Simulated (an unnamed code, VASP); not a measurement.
**Sb2Os (Pnnm): VASP beside the unnamed code**

Aim: how closely do two programs agree when they are given the same cell, functional and k mesh? The cell is taken from a series of runs on this material, whose earlier steps may have relaxed, scaled, displaced or heated it; both programs get it as it stands.

Calculated with the unnamed code; plane waves, with VASP 6.6.1 beside it; r2SCAN.

### 1. Set-up

Symmetry: Pnnm, No. 58, orthorhombic system. The conventional cell has a = 5.965 Å, b = 6.724 Å, c = 3.243 Å, α = 90.00°, β = 90.00°, γ = 90.00°. Nearest to Sb lie 3 Os at 2.64 to 2.67 Å and 1 Sb at 2.89 Å. Os has 6 Sb at 2.64 to 2.67 Å nearest. Farther neighbours are not listed.

As a file:

```
Sb Os
1.0
     5.96539    0.00000    0.00000
     0.00000    6.72350    0.00000
     0.00000    0.00000    3.24312
Sb Os
4 2
Cartesian
  1.8979 5.7721 1.6216
  4.0675 0.9514 1.6216
  1.0848 2.4104 0.0000
  4.8806 4.3131 0.0000
  2.9827 3.3618 1.6216
  0.0000 0.0000 0.0000
```

### 2. VASP: relaxation of cell and atoms, r2SCAN

The relaxed volume is the usual yardstick between codes: in a stiff, nearly cubic crystal its relative difference is about their pressure difference at one cell divided by the bulk modulus.

Lines of VASP's logs that name or quote its potential files are left out.

Contents of INCAR:

```
SYSTEM = Sb2Os
PREC = Accurate
ENCUT = 660
EDIFF = 1E-07
NELM = 120
ISMEAR = -1
SIGMA = 0.01
LREAL = .FALSE.
ALGO = Normal
METAGGA = R2SCAN
LASPH = .TRUE.
NBANDS = 24
LORBIT = 11
LWAVE = .FALSE.
LCHARG = .FALSE.
ISIF = 3
IBRION = 2
NSW = 80
EDIFFG = -0.005
GGA_COMPAT = .FALSE.
NELMIN = 4
EFERMI = MIDGAP
LMIXTAU = .TRUE.
KPAR = 2
```

Contents of POSCAR:

```
Sb2Os
1.0
    5.9653940000      0.0000000000      0.0000000000
    0.0000000000      6.7235010000      0.0000000000
    0.0000000000      0.0000000000      3.2431180000
Sb Os
4 2
Direct
    0.3181439482      0.8584971208      0.5000000000
    0.6818560518      0.1415030280      0.5000000000
    0.1818560518      0.3584971208      0.0000000000
    0.8181439482      0.6415030280      0.0000000000
    0.5000000000      0.5000000744      0.5000000000
    0.0000000000      0.0000000744      0.0000000000
```

Contents of KPOINTS:

```
Automatic mesh
0
Gamma
5 4 8
0 0 0
```

The projector-augmented-wave data sets are Sb and Os (PBE family, release 64).

Launch:

```console
$ mpirun -np 2 vasp_std
```

Numbers of over 12 decimals in the logs are rounded to 6 here.

What it wrote:

```text
[banner, memory and clock lines left out]
running    2 mpi-ranks, on    1 nodes
 distrk:  each k-point on    1 cores,    2 groups
 distr:  one band on    1 cores,    1 groups

 POSCAR found type information on POSCAR SbOs
 POSCAR found :  2 types and       6 ions
|                                                                             |
|               ----> ADVICE to this user running VASP <----                  |
|                                                                             |
|     You enforced a specific xc type in the INCAR file but a different       |
|     [... a line on the potential file left out ...]
|     I HOPE YOU KNOW WHAT YOU ARE DOING!                                     |
|                                                                             |

 LDA part: xc-table for (None), standard interpolation
 POSCAR, INCAR and KPOINTS ok, starting setup
 FFT: planning ... GRIDC
 FFT: planning ... GRID_SOFT
 FFT: planning ... GRID
 WAVECAR not read
 entering main loop
       N       E                     dE             d eps       ncg     rms          rms(c)
DAV:   1     0.962291972188E+02    0.96229E+02   -0.16534E+04  2160   0.161E+03
DAV:   2    -0.188769385741E+03   -0.28500E+03   -0.27100E+03  2536   0.343E+02
DAV:   3    -0.213351939431E+03   -0.24583E+02   -0.23713E+02  2920   0.959E+01
DAV:   4    -0.213938733130E+03   -0.58679E+00   -0.58446E+00  2576   0.166E+01
DAV:   5    -0.213953405099E+03   -0.14672E-01   -0.14645E-01  2976   0.237E+00    0.147E+01
DAV:   6    -0.211455273211E+03    0.24981E+01   -0.73012E-01  3112   0.635E+00    0.766E+00
DAV:   7    -0.207243261754E+03    0.42120E+01   -0.21681E+00  2504   0.771E+00    0.171E+00
DAV:   8    -0.209198396218E+03   -0.19551E+01   -0.19088E+00  2368   0.752E+00    0.210E+00
DAV:   9    -0.208695568011E+03    0.50283E+00   -0.82856E-01  2384   0.553E+00    0.802E-01
DAV:  10    -0.209289493873E+03   -0.59393E+00   -0.45125E-01  2288   0.376E+00    0.349E-01
DAV:  11    -0.209229384682E+03    0.60109E-01   -0.42882E-02  2584   0.147E+00    0.410E-01
DAV:  12    -0.209255425253E+03   -0.26041E-01   -0.55230E-03  2480   0.617E-01    0.309E-01
DAV:  13    -0.209280782546E+03   -0.25357E-01   -0.70891E-03  2448   0.596E-01    0.239E-01
DAV:  14    -0.209296137640E+03   -0.15355E-01   -0.16629E-02  2440   0.821E-01    0.310E-02
DAV:  15    -0.209296635401E+03   -0.49776E-03   -0.95665E-04  2640   0.242E-01    0.390E-02
DAV:  16    -0.209296867969E+03   -0.23257E-03   -0.48426E-05  2632   0.501E-02    0.274E-02
DAV:  17    -0.209297716718E+03   -0.84875E-03   -0.47331E-04  2520   0.131E-01    0.180E-02
DAV:  18    -0.209297745713E+03   -0.28995E-04   -0.29363E-05  2608   0.417E-02    0.204E-02
DAV:  19    -0.209297745770E+03   -0.57270E-07   -0.70514E-07  2624   0.606E-03
   1 F= -.20929775E+03 E0= -.20929775E+03  d E =-.209298E+03
[... from here on, the cycles between the ionic steps are left out ...]
   2 F= -.20929747E+03 E0= -.20929747E+03  d E =0.274728E-03
   3 F= -.20929777E+03 E0= -.20929777E+03  d E =-.203606E-04
   4 F= -.20929777E+03 E0= -.20929777E+03  d E =-.210685E-04
   5 F= -.20929777E+03 E0= -.20929777E+03  d E =-.206118E-04
   6 F= -.20929780E+03 E0= -.20929780E+03  d E =-.307017E-04
   7 F= -.20929780E+03 E0= -.20929780E+03  d E =-.309255E-04
   8 F= -.20929780E+03 E0= -.20929780E+03  d E =-.208735E-05
 trial-energy change:   -0.000002  1 .order   -0.000006   -0.000024    0.000012
 step:   0.4328(harm=  0.5668)  dis= 0.00012  next Energy=  -209.297803 (dE=-0.556E-05)
 bond charge predicted
       N       E                     dE             d eps       ncg     rms          rms(c)
DAV:   1    -0.209297806832E+03   -0.74541E-05   -0.28762E-04  2248   0.101E-01    0.204E-02
DAV:   2    -0.209297802833E+03    0.39987E-05   -0.20650E-05  3088   0.377E-02    0.531E-03
DAV:   3    -0.209297802399E+03    0.43427E-06   -0.28237E-06  2896   0.131E-02    0.425E-03
DAV:   4    -0.209297802564E+03   -0.16452E-06   -0.15927E-06  2640   0.768E-03    0.103E-03
DAV:   5    -0.209297802723E+03   -0.15926E-06   -0.16060E-07  1256   0.291E-03    0.682E-04
DAV:   6    -0.209297802797E+03   -0.73654E-07   -0.19579E-08  1160   0.108E-03
   9 F= -.20929780E+03 E0= -.20929780E+03  d E =-.548886E-05
 curvature:  -0.27 expect dE=-0.122E-05 dE for cont linesearch -0.336E-06
 trial: gam=-0.07040 g(F)=  0.397E-06 g(S)=  0.414E-05 ort = 0.649E-05 (trialstep = 0.771E+00)
 search vector abs. value=  0.379E-05
 reached required accuracy - stopping structural energy minimisation
```

Parts of OUTCAR (step 2):

```text
ion  position               nearest neighbor table
   1  0.318  0.858  0.500-   5 2.64   6 2.67   6 2.67   2 2.89   4 3.70   4 3.70   4 3.70   4 3.70

  LATTYP: Found a simple orthorhombic cell.
 ALAT       =     3.2431180000
 B/A-ratio  =     1.8394008482
 C/A-ratio  =     2.0731595335

 Subroutine GETGRP returns: Found  8 space group operations
 (whereof  4 operations were pure point group operations)

The static configuration has the point symmetry C_2h.
 The point group associated with its full space group is D_2h.

 Found     45 irreducible k-points:

   k-points           NKPTS =     45   k-points in BZ     NKDIM =     45   number of bands    NBANDS=     24

   dimension x,y,z NGX =    50 NGY =   56 NGZ =   28
   dimension x,y,z NGXF=   100 NGYF=  112 NGZF=   56

   ENCUT  =  660.0 eV  48.51 Ry    6.96 a.u.  12.50 14.08  6.79*2*pi/ulx,y,z

   NELECT =      36.0000    total number of electrons

 k-points in reciprocal lattice and weights: Automatic mesh
   0.00000000  0.00000000  0.00000000       0.006
   0.20000000  0.00000000  0.00000000       0.013
   0.40000000  0.00000000  0.00000000       0.013
   0.00000000  0.25000000  0.00000000       0.013
   0.20000000  0.25000000  0.00000000       0.025
   0.40000000  0.25000000  0.00000000       0.025
   0.00000000  0.50000000  0.00000000       0.006
   0.20000000  0.50000000  0.00000000       0.013
   0.40000000  0.50000000  0.00000000       0.013
[...]
0.20000000  0.50000000  0.50000000       0.013
   0.40000000  0.50000000  0.50000000       0.013

 average (electrostatic) potential at core
       1 -89.1079       2 -89.1079       3 -89.1079       4 -89.1079       5 -48.5035
       6 -48.5035

 E-fermi :   8.5162

 k-point     1 :       0.0000    0.0000    0.0000
  band No.  band energies     occupation
    ...
     14       6.5526      2.00000
     15       7.1712      2.00000
     16       7.7489      2.00000
     17       7.7970      2.00000
     18       7.9410      2.00000
     19      10.5301      0.00000
     20      11.0379      0.00000
     21      12.0389      0.00000
     22      12.5187      0.00000
     23      12.8764      0.00000
    ...

 k-point     2 :       0.2000    0.0000    0.0000
  band No.  band energies     occupation
    ...
     14       6.6209      2.00000
     15       7.5082      2.00000
     16       7.6946      2.00000
     17       7.7579      2.00000
     18       7.7852      2.00000
     19      10.9296      0.00000
     20      11.0665      0.00000
     21      11.7711      0.00000
     22      12.3110      0.00000
     23      13.1398      0.00000
    ...

 k-point     3 :       0.4000    0.0000    0.0000
  band No.  band energies     occupation
    ...
     14       6.7152      2.00000
     15       7.5660      2.00000
     16       7.6448      2.00000
     17       7.6744      2.00000
     18       7.6812      2.00000
     19      11.4491      0.00000
     20      11.4705      0.00000
     21      11.9592      0.00000
     22      12.7801      0.00000
     23      13.3683      0.00000
    ...

  Total       -0.0040779     -0.0191701      0.0114431      0.0000000      0.0000000      0.0000000
  in kB       -0.0502396     -0.2361762      0.1409789      0.0000000      0.0000000      0.0000000
  external PRESSURE =      -0.0484789 kB  Pullay stress =       0.0000000 kB

  energy-cutoff  :      660.00
  volume of cell :      130.05
      direct lattice vectors                 reciprocal lattice vectors
     5.966605208 -0.000000000  0.000000000     0.167599492 -0.000000000  0.000000000
     0.000000000  6.722608204  0.000000000     0.000000000  0.148751789  0.000000000
     0.000000000  0.000000000  3.242157891     0.000000000  0.000000000  0.308436552

 POSITION                                       TOTAL-FORCE (eV/Angst)
 -----------------------------------------------------------------------------------
      1.89716      5.77172      1.62108        -0.001359      0.000458      0.000000
      4.06945      0.95089      1.62108         0.001359     -0.000458      0.000000
      1.08614      2.41042      0.00000         0.001359      0.000458      0.000000
      4.88046      4.31219      0.00000        -0.001359     -0.000458      0.000000
      2.98330      3.36130      1.62108        -0.000000      0.000000      0.000000
      0.00000      0.00000      0.00000        -0.000000      0.000000      0.000000
 -----------------------------------------------------------------------------------
    total drift:                               -0.000133     -0.000183     -0.000000

  FREE ENERGIE OF THE ION-ELECTRON SYSTEM (eV)
  ---------------------------------------------------
  free  energy   TOTEN  =      -209.2978027965 eV

  energy  without entropy=     -209.2978027965  energy(sigma->0) =     -209.29780280

 reached required accuracy - stopping structural energy minimisation

 total charge
# of ion       s       p       d       tot
------------------------------------------
    1        1.114   1.254   0.079   2.446
    2        1.114   1.254   0.079   2.446
    3        1.114   1.254   0.079   2.446
    4        1.114   1.254   0.079   2.446
    5        0.540   0.583   6.220   7.342
    6        0.540   0.583   6.220   7.342
--------------------------------------------------
tot          5.533   6.181  12.755  24.470

[... 3 further parts left out ...]
```

CONTCAR:

```
Sb2Os
   1.00000000000000
     5.9666052082786170   -0.0000000000000000    0.0000000000000000
     0.0000000000000000    6.7226082036113368    0.0000000000000000
     0.0000000000000000    0.0000000000000000    3.2421578905719071
  Sb              Os
     4     2
Direct
     0.3179629894288097    0.8585536277366403    0.5000000000000000
     0.6820370105711904    0.1414465210633648    0.5000000000000000
     0.1820370105711903    0.3585536277366404    0.0000000000000000
     0.8179629894288096    0.6414465210633649    0.0000000000000000
     0.5000000000000000    0.5000000743999991    0.5000000000000000
     0.0000000000000000    0.0000000743999991    0.0000000000000000
```

(Part 1 of 2 ends here.)

[Lines on the potential files, build, host, timing and source positions are cut from VASP's logs without a mark.]

[Logs are printed without paths, hosts, clocks, repeated set-up lines and the standing remarks that a program may print on its own settings, such as how far it seeks lower states.]

[Hosts, paths, dates, database ids (printed as entryN), source tags and the programs' standing remarks are cut or masked in the printed files.]

[VASP runs that did not converge can be left out without a line of their own.]
